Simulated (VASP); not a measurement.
# BiBrO (P4/nmm) in VASP: notebook, part 2 of 2

VASP 6.6.1. The steps go on from the part before.

## 4. Single point, PBEsol (23.16 Å³/atom)

This run uses another cell than the first one, of 23.16 Å³/atom.

The input, INCAR:

```
SYSTEM = BiBrO
  PREC = Accurate
  ENCUT = 520
  EDIFF = 1E-7
  ISMEAR = 0
  SIGMA = 0.02
  LREAL = .False.
  LASPH = .True.
  NELM = 60
  ALGO = Normal
  ISIF = 2
  LWAVE = .False.
  LCHARG = .True.
  GGA = PS
  LELF = .True.
  LVHAR = .True.
  NBANDS = 37
```

The input, KPOINTS:

```
Automatic mesh
0
Gamma
  8 8 4
  0 0 0
```

The input, POSCAR:

```
BiBrO
1.0
    3.9030804751      0.0000000000      0.0000000000
    0.0000000000      3.9030804751      0.0000000000
    0.0000000000      0.0000000000      9.1227830956
Bi Br O
2 2 2
Direct
    0.0000000000      0.5000000000      0.1376493237
    0.5000000000      0.0000000000      0.8623506763
    0.0000000000      0.5000000000      0.6905053347
    0.5000000000      0.0000000000      0.3094946653
    0.0000000000      0.0000000000      0.0000000000
    0.5000000000      0.5000000000      0.0000000000
```

Potentials or basis: VASP PAW PBE potentials, release 64 (Bi_d, Br, O).

Launch:

```console
cat potpaw_PBE.64/Bi_d/POTCAR potpaw_PBE.64/Br/POTCAR potpaw_PBE.64/O/POTCAR > POTCAR
mpirun -np 1 vasp_std > vasp.out
```

OUTCAR:

```text
SYSTEM = BiBrO
   PREC = Accurate
   ENCUT = 520
   EDIFF = 1E-7
   ISMEAR = 0
   LREAL = .False.
   LASPH = .True.
   NELM = 60
   ISIF = 2
   GGA = PS

 ion  position               nearest neighbor table
   1  0.000  0.500  0.138-   5 2.32   6 2.32   5 2.32   6 2.32   4 3.17   4 3.17   4 3.17   4 3.17
                             2 3.73   2 3.73   2 3.73   2 3.73
   2  0.500  0.000  0.862-   5 2.32   6 2.32   6 2.32   5 2.32   3 3.17   3 3.17   3 3.17   3 3.17
                             1 3.73   1 3.73   1 3.73   1 3.73
   3  0.000  0.500  0.691-   2 3.17   2 3.17   2 3.17   2 3.17
   4  0.500  0.000  0.309-   1 3.17   1 3.17   1 3.17   1 3.17
   5  0.000  0.000  0.000-   1 2.32   2 2.32   1 2.32   2 2.32
   6  0.500  0.500  0.000-   1 2.32   2 2.32   2 2.32   1 2.32

  LATTYP: Found a simple tetragonal cell.
 ALAT       =     3.9030804751
 C/A-ratio  =     2.3373289774

  Lattice vectors:

 A1 = (   3.9030804751,   0.0000000000,   0.0000000000)
 A2 = (   0.0000000000,   3.9030804751,   0.0000000000)
 A3 = (   0.0000000000,   0.0000000000,   9.1227830956)

Analysis of symmetry for initial positions (statically):
[... 189 lines left out ...]
 Fermi energy:         2.9516198615

 k-point     1 :       0.0000    0.0000    0.0000
  band No.  band energies     occupation
      1     -19.2126      2.00000
      2     -19.0181      2.00000
      3     -19.0181      2.00000
      4     -19.0108      2.00000
      5     -19.0053      2.00000
      6     -18.9776      2.00000
[... 949 lines left out ...]
     36      11.1579      0.00000
     37      12.2607      0.00000

 [... further k-points ...]

------------------------ aborting loop because EDIFF is reached ----------------------------------------

  FORCE on cell =-STRESS in cart. coord.  units (eV):
  Direction    XX          YY          ZZ          XY          YZ          ZX
  --------------------------------------------------------------------------------------
  -------------------------------------------------------------------------------------
  Total       -0.3315381     -0.3315381     -0.2489427      0.0000000      0.0000000     -0.0000000
  in kB       -3.8220969     -3.8220969     -2.8699061      0.0000000      0.0000000     -0.0000000
  external PRESSURE =      -3.5047000 kB  Pullay stress =       0.0000000 kB

 VOLUME and BASIS-vectors are now :
 -----------------------------------------------------------------------------
  energy-cutoff  :      520.00
  volume of cell :      138.98
      direct lattice vectors                 reciprocal lattice vectors
     3.903080475  0.000000000  0.000000000     0.256207887  0.000000000  0.000000000
     0.000000000  3.903080475  0.000000000     0.000000000  0.256207887  0.000000000
     0.000000000  0.000000000  9.122783096     0.000000000  0.000000000  0.109615672

 POSITION                                       TOTAL-FORCE (eV/Angst)
 -----------------------------------------------------------------------------------
      0.00000      1.95154      1.25574         0.000000      0.000000      0.048862
      1.95154      0.00000      7.86704         0.000000      0.000000     -0.048862
      0.00000      1.95154      6.29933         0.000000      0.000000     -0.003849
      1.95154      0.00000      2.82345        -0.000000      0.000000      0.003849
      0.00000      0.00000      0.00000         0.000000      0.000000     -0.000000
      1.95154      1.95154      0.00000         0.000000     -0.000000     -0.000000
 -----------------------------------------------------------------------------------
    total drift:                                0.000000      0.000000     -0.000000

  FREE ENERGIE OF THE ION-ELECTRON SYSTEM (eV)
  ---------------------------------------------------
  free  energy   TOTEN  =       -29.7739132689 eV

  energy  without entropy=      -29.7739132689  energy(sigma->0) =      -29.77391327
```

OSZICAR:

```text
N       E                     dE             d eps       ncg     rms          rms(c)
DAV:   1     0.622902811718E+03    0.62290E+03   -0.27192E+04  3330   0.163E+03
DAV:   2     0.568761235262E+02   -0.56603E+03   -0.54485E+03  3514   0.438E+02
DAV:   3    -0.291015174712E+02   -0.85978E+02   -0.83562E+02  3946   0.179E+02
DAV:   4    -0.334897956440E+02   -0.43883E+01   -0.43427E+01  3876   0.425E+01
DAV:   5    -0.336339218717E+02   -0.14413E+00   -0.14403E+00  4452   0.801E+00    0.116E+01
DAV:   6    -0.299240713068E+02    0.37099E+01   -0.13289E+01  4912   0.387E+01    0.501E+00
DAV:   7    -0.297950951053E+02    0.12898E+00   -0.30061E+00  3594   0.913E+00    0.296E+00
DAV:   8    -0.297848449856E+02    0.10250E-01   -0.60211E-01  4000   0.388E+00    0.110E+00
DAV:   9    -0.297731527261E+02    0.11692E-01   -0.51129E-02  4932   0.179E+00    0.393E-01
DAV:  10    -0.297738047621E+02   -0.65204E-03   -0.14082E-02  4068   0.867E-01    0.102E-01
DAV:  11    -0.297738694957E+02   -0.64734E-04   -0.96923E-04  4391   0.196E-01    0.365E-02
DAV:  12    -0.297739148863E+02   -0.45391E-04   -0.20711E-04  3937   0.735E-02    0.191E-02
DAV:  13    -0.297739131493E+02    0.17370E-05   -0.35767E-05  4900   0.419E-02    0.621E-03
DAV:  14    -0.297739131404E+02    0.89021E-08   -0.41665E-06  4054   0.125E-02    0.172E-03
DAV:  15    -0.297739132860E+02   -0.14556E-06   -0.76419E-07  3440   0.472E-03    0.500E-04
DAV:  16    -0.297739132689E+02    0.17091E-07   -0.65442E-08  2730   0.185E-03
   1 F= -.29773913E+02 E0= -.29773913E+02  d E =-.241150E-27
```

stdout:

```text
POSCAR found type information on POSCAR BiBrO
 POSCAR found :  3 types and       6 ions
 scaLAPACK will be used
 -----------------------------------------------------------------------------
|                                                                             |
|                                                                             |
|     You enforced a specific xc type in the INCAR file but a different       |
|     I HOPE YOU KNOW WHAT YOU ARE DOING!                                     |
|                                                                             |
 -----------------------------------------------------------------------------

 LDA part: xc-table for (Slater+PW92), standard interpolation
 POSCAR, INCAR and KPOINTS ok, starting setup
 FFT: planning ... GRIDC
 FFT: planning ... GRID_SOFT
 FFT: planning ... GRID
 WAVECAR not read
 entering main loop
```

Run time: 6 min. Hardware: 1 thread of Intel Xeon 8259CL, shared host; peak memory 0.36 GiB.

Results:

```
Free energy            : -29.7739 eV
Pressure               : -0.4 GPa
Largest force          : 0.049 eV/Å
Band gap on the k mesh : 2.28 eV (least direct gap 2.69 eV)
```

Forces in eV/Å, atoms in the order of the input:
```
Bi   0.000  0.000  0.049
Bi   0.000  0.000 -0.049
Br   0.000  0.000 -0.004
Br   0.000  0.000  0.004
O    0.000  0.000  0.000
O    0.000  0.000  0.000
```

Stress tensor (GPa, compression positive):
```
-0.38  0.00  0.00
 0.00 -0.38  0.00
 0.00  0.00 -0.29
```

Caveat: the PAW data sets were made with another functional, which shifts forces and pressure a little; spin-orbit coupling is left out, which moves the levels of the heavy elements; this functional lacks dispersion, which binds the layers, so the pressure and a relaxed spacing across them are unreliable.

## 5. Summary

```tsv
cell	gap on the mesh (eV)	pressure (GPa)	largest force (eV/Å)
a = 3.878, b = 3.878, c = 7.394 Å, 6 atoms, atomic positions A	2.10	5.8	0.05
a = 3.893, b = 3.893, c = 7.588 Å, 6 atoms, atomic positions B	2.07	3.4	0.05
a = 3.903, b = 3.903, c = 9.123 Å, 6 atoms, atomic positions C	2.28	-0.4	0.05
```

Alike in all rows: task single point; level PBEsol; potentials or basis VASP PAW PBE potentials, release 64 (Bi_d, Br, O); no spin polarisation; k mesh 8 × 8 × 4; cutoff (eV) 520; smearing gaussian 0.02 eV.

Caveats: the PAW data sets were made with another functional, which shifts forces and pressure a little; spin-orbit coupling is left out, which moves the levels of the heavy elements; the cell stands under pressure (at least some runs); this functional lacks dispersion, which binds the layers, so the pressure and a relaxed spacing across them are unreliable (at least some runs).

Absolute energies hang on the potentials; compare differences alone.
